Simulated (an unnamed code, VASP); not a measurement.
# Cross-check of ZrS2 between VASP and the unnamed code, part 2 of 2

Aim: how closely do two programs agree when they are given the same cell, functional and k mesh? Of the first pair: The structure shown is the start of the unnamed-code relaxation below; VASP solves that cell, so the two are compared at the walk's first step.

VASP 6.6.1 and the unnamed code.

So far: The starting structure; the unnamed code: relaxation, LDA; VASP: single point, LDA, start cell, pair 1.

## Step 3: VASP: single point, LDA, start cell, pair 1 (continued)

Level of this step: LDA; plane waves and PAW (Zr_sv, S) (VASP).

Numbers of over 12 decimals in the logs are rounded to 6 here.

From OUTCAR (step 3):

```text
ion  position               nearest neighbor table
   1  0.000  0.000  0.317-   2 2.52   2 2.52   3 2.52   3 2.52   2 2.52   3 2.52
   2  0.333  0.667  0.268-   1 2.52   1 2.52   1 2.52
   3  0.667  0.333  0.367-   1 2.52   1 2.52   1 2.52

  LATTYP: Found a hexagonal cell.
 ALAT       =     3.5364920000
 C/A-ratio  =     8.3989416631

 Subroutine GETGRP returns: Found 12 space group operations
 (whereof  6 operations were pure point group operations)

The static configuration has the point symmetry C_3v.
 The point group associated with its full space group is D_3d.

 Found      8 irreducible k-points:

   k-points           NKPTS =      8   k-points in BZ     NKDIM =      8   number of bands    NBANDS=     18

   dimension x,y,z NGX =    24 NGY =   24 NGZ =  196
   dimension x,y,z NGXF=    48 NGYF=   48 NGZF=  392

   ENCUT  =  400.0 eV  29.40 Ry    5.42 a.u.   5.77  5.77 48.44*2*pi/ulx,y,z

   NELECT =      24.0000    total number of electrons

 k-points in reciprocal lattice and weights: Automatic mesh
   0.00000000  0.00000000  0.00000000       0.020
   0.14285714 -0.00000000  0.00000000       0.122
   0.28571429 -0.00000000  0.00000000       0.122
   0.42857143 -0.00000000  0.00000000       0.122
   0.14285714  0.14285714  0.00000000       0.122
   0.28571429  0.14285714  0.00000000       0.245
   0.42857143  0.14285714  0.00000000       0.122
   0.28571429  0.28571429  0.00000000       0.122

 dipolmoment           0.000000      0.000000      0.000002 electrons x Angstroem

 average (electrostatic) potential at core
       1 -87.3574       2 -95.0193       3 -95.0193

 E-fermi :  -3.7055

 k-point     1 :       0.0000    0.0000    0.0000
  band No.  band energies     occupation
    ...
      8      -6.7894      2.00000
      9      -6.7894      2.00000
     10      -5.2848      2.00000
     11      -4.0451      1.99776
     12      -4.0451      1.99776
     13      -2.5203      0.00000
     14      -2.5203      0.00000
     15      -1.7948      0.00000
     16       1.2003      0.00000
     17       1.2003      0.00000
    ...

 k-point     2 :       0.1429   -0.0000    0.0000
  band No.  band energies     occupation
    ...
      8      -7.2814      2.00000
      9      -6.6662      2.00000
     10      -5.3460      2.00000
     11      -4.8158      2.00000
     12      -4.5954      2.00000
     13      -2.5281      0.00000
     14      -1.8377      0.00000
     15      -1.4397      0.00000
     16       0.4721      0.00000
     17       1.1192      0.00000
    ...

 k-point     3 :       0.2857   -0.0000    0.0000
  band No.  band energies     occupation
    ...
      8      -7.2769      2.00000
      9      -6.9330      2.00000
     10      -6.5483      2.00000
     11      -5.0429      2.00000
     12      -4.9139      2.00000
     13      -3.0002      0.00000
     14      -1.0295      0.00000
     15      -0.8120      0.00000
     16       0.8116      0.00000
     17       1.2950      0.00000
    ...

  Total        1.3833896      1.3833896     -0.0685620      0.0000000      0.0000000      0.0000000
  in kB        6.8894067      6.8894071     -0.3414448      0.0000000      0.0000000      0.0000000
  external PRESSURE =       4.4791230 kB  Pullay stress =       0.0000000 kB

  energy-cutoff  :      400.00
  volume of cell :      321.72
      direct lattice vectors                 reciprocal lattice vectors
     3.536492000  0.000000000  0.000000000     0.282766086  0.163255071  0.000000000
    -1.768246000  3.062692000  0.000000000     0.000000000  0.326510142  0.000000000
     0.000000000  0.000000000 29.702790000     0.000000000  0.000000000  0.033666871

 POSITION                                       TOTAL-FORCE (eV/Angst)
 -----------------------------------------------------------------------------------
      0.00000      0.00000      9.42375        -0.000000     -0.000000      0.000000
      0.00000      2.04179      7.94805        -0.000000      0.000000      0.007937
      1.76825      1.02090     10.89945         0.000000     -0.000000     -0.007937
 -----------------------------------------------------------------------------------
    total drift:                               -0.000000     -0.000000      0.000019

  FREE ENERGIE OF THE ION-ELECTRON SYSTEM (eV)
  ---------------------------------------------------
  free  energy   TOTEN  =       -23.2139888057 eV

  energy  without entropy=      -23.2139123276  energy(sigma->0) =      -23.21395057

 vacuum level on the upper side and lower side of the slab         2.286         2.286

 total charge
# of ion       s       p       d       tot
------------------------------------------
    1        2.185   6.038   1.545   9.769
    2        1.346   2.415   0.000   3.761
    3        1.346   2.415   0.000   3.761
--------------------------------------------------
tot          4.878  10.868   1.545  17.291

[... 3 further parts left out ...]
```

## Step 4: Side by side

Known differences besides the potentials themselves: the two LDA forms differ slightly; the unnamed code cuts the interaction across the vacuum, VASP repeats the sheet with a dipole correction (LDIPOL); the cutoff is 420 eV in the unnamed code and 400 eV in VASP; VASP's log shows a relativistic correction to its local exchange, the unnamed code's none. Total energies have different zeros and are not compared.

The largest component of a force difference here is 22 meV/Å. Where the cell holds vacuum, a pressure given here is an average over it and none of the material.

## Step 5: unnamed code: relaxation, LDA

This run makes the geometry at which the two programs are then compared.

The structure compared here is the end of the unnamed-code relaxation.

This is the run of step 2 again, met here at its other cell.

## Step 6: VASP: single point, LDA, relaxed cell, pair 2

The same cell, functional (in two slightly different forms), mesh and smearing now go to VASP, with its own data sets.

INCAR reads:

```
SYSTEM = ZrS2
PREC = Accurate
ENCUT = 400
EDIFF = 1E-06
NELM = 120
ISMEAR = -1
SIGMA = 0.05
LREAL = .FALSE.
ALGO = Normal
GGA = CA
NBANDS = 18
LASPH = .TRUE.
LORBIT = 11
LWAVE = .FALSE.
LCHARG = .FALSE.
ISIF = 2
LDIPOL = .TRUE.
IDIPOL = 3
DIPOL = 0.5 0.5 0.317
LVHAR = .TRUE.
GGA_COMPAT = .FALSE.
EFERMI = MIDGAP
NELMDL = -8
```

POSCAR reads:

```
ZrS2
1.0
    3.6079362116      0.0000000030      0.0000000000
   -1.8039681084      3.1245644130      0.0000000000
    0.0000000000      0.0000000000     29.7027904747
Zr S
1 2
Direct
    0.0000000000      0.0000000000      0.3172681707
    0.3333333333      0.6666666667      0.2688081616
    0.6666666667      0.3333333333      0.3657281799
```

KPOINTS reads:

```
Automatic mesh
0
Gamma
7 7 1
0 0 0
```

Potentials, in the order of the species: Zr_sv and S (LDA family, release 64).

On the command line:

```sh
mpirun -np 1 vasp_std
```

Output:

```text
[... set-up lines as in an earlier step ...]
 entering main loop
       N       E                     dE             d eps       ncg     rms          rms(c)
DAV:   1     0.137014359454E+03    0.13701E+03   -0.92178E+03   384   0.786E+02
DAV:   2    -0.649946364400E+01   -0.14351E+03   -0.13996E+03   382   0.197E+02
DAV:   3    -0.249276443125E+02   -0.18428E+02   -0.18396E+02   524   0.622E+01
DAV:   4    -0.252483070146E+02   -0.32066E+00   -0.32002E+00   392   0.889E+00
[...]
DAV:  24    -0.232429606560E+02   -0.22960E-05   -0.59234E-08   276   0.694E-04    0.456E-04
DAV:  25    -0.232429623263E+02   -0.16703E-05   -0.26890E-08   272   0.498E-04    0.263E-04
DAV:  26    -0.232429628951E+02   -0.56876E-06   -0.47931E-09   230   0.270E-04
   1 F= -.23242963E+02 E0= -.23242959E+02  d E =-.698905E-05
```

OUTCAR, selected parts (step 6):

```text
  Total        0.0175932      0.0175932      0.0137221     -0.0000000     -0.0000000     -0.0000000
  in kB        0.0841800      0.0841800      0.0656577     -0.0000000     -0.0000000     -0.0000000
  external PRESSURE =       0.0780059 kB  Pullay stress =       0.0000000 kB

 POSITION                                       TOTAL-FORCE (eV/Angst)
 -----------------------------------------------------------------------------------
      0.00000      0.00000      9.42375        -0.000000      0.000000     -0.000000
     -0.00000      2.08304      7.98435        -0.000000      0.000000     -0.020052
      1.80397      1.04152     10.86315         0.000000     -0.000000      0.020052
 -----------------------------------------------------------------------------------
    total drift:                                0.000000      0.000000      0.000024

  FREE ENERGIE OF THE ION-ELECTRON SYSTEM (eV)
  ---------------------------------------------------
  free  energy   TOTEN  =       -23.2429628951 eV

  energy  without entropy=      -23.2429559060  energy(sigma->0) =      -23.24295940

[... 1 part as in an earlier step ...]

[... 2 further parts left out ...]
[key lines of the parts left out:]
E-fermi :  -3.8082
```

## Step 7: Differences

Compared:

```csv
quantity,unnamed code,VASP,difference
gap on the k mesh (eV),1.007,1.002,+0.006
```

The largest component of a force difference here is 21 meV/Å. A gap on the mesh is an upper bound, since the band edges may lie between its points. Where the cell holds vacuum, a pressure given here is an average over it and none of the material.

## Step 8: Outcome

* r.m.s. force difference (single point, LDA, start cell, pair 1): 10 meV/Å
* difference in gap on the k mesh (single point, LDA, relaxed cell, pair 2): 0.0058 eV
* r.m.s. force difference (single point, LDA, relaxed cell, pair 2): 9.8 meV/Å

**Reading.** The r.m.s. force difference is 10 meV/Å (single point, LDA, start cell, pair 1), within the 12 meV/Å picked in this series as the mark of a large difference. Such differences can come from data sets, numerical settings and the points named under the comparisons, not from the functional's error against experiment.

[Lines on the potential files, build, host, timing and source positions are cut from VASP's logs without a mark.]

[Logs are printed without paths, hosts, clocks, repeated set-up lines and the standing remarks that a program may print on its own settings, such as how far it seeks lower states.]

[Hosts, paths, dates, database ids (printed as entryN), source tags and the programs' standing remarks are cut or masked in the printed files.]

[VASP runs that did not converge can be left out without a line of their own.]
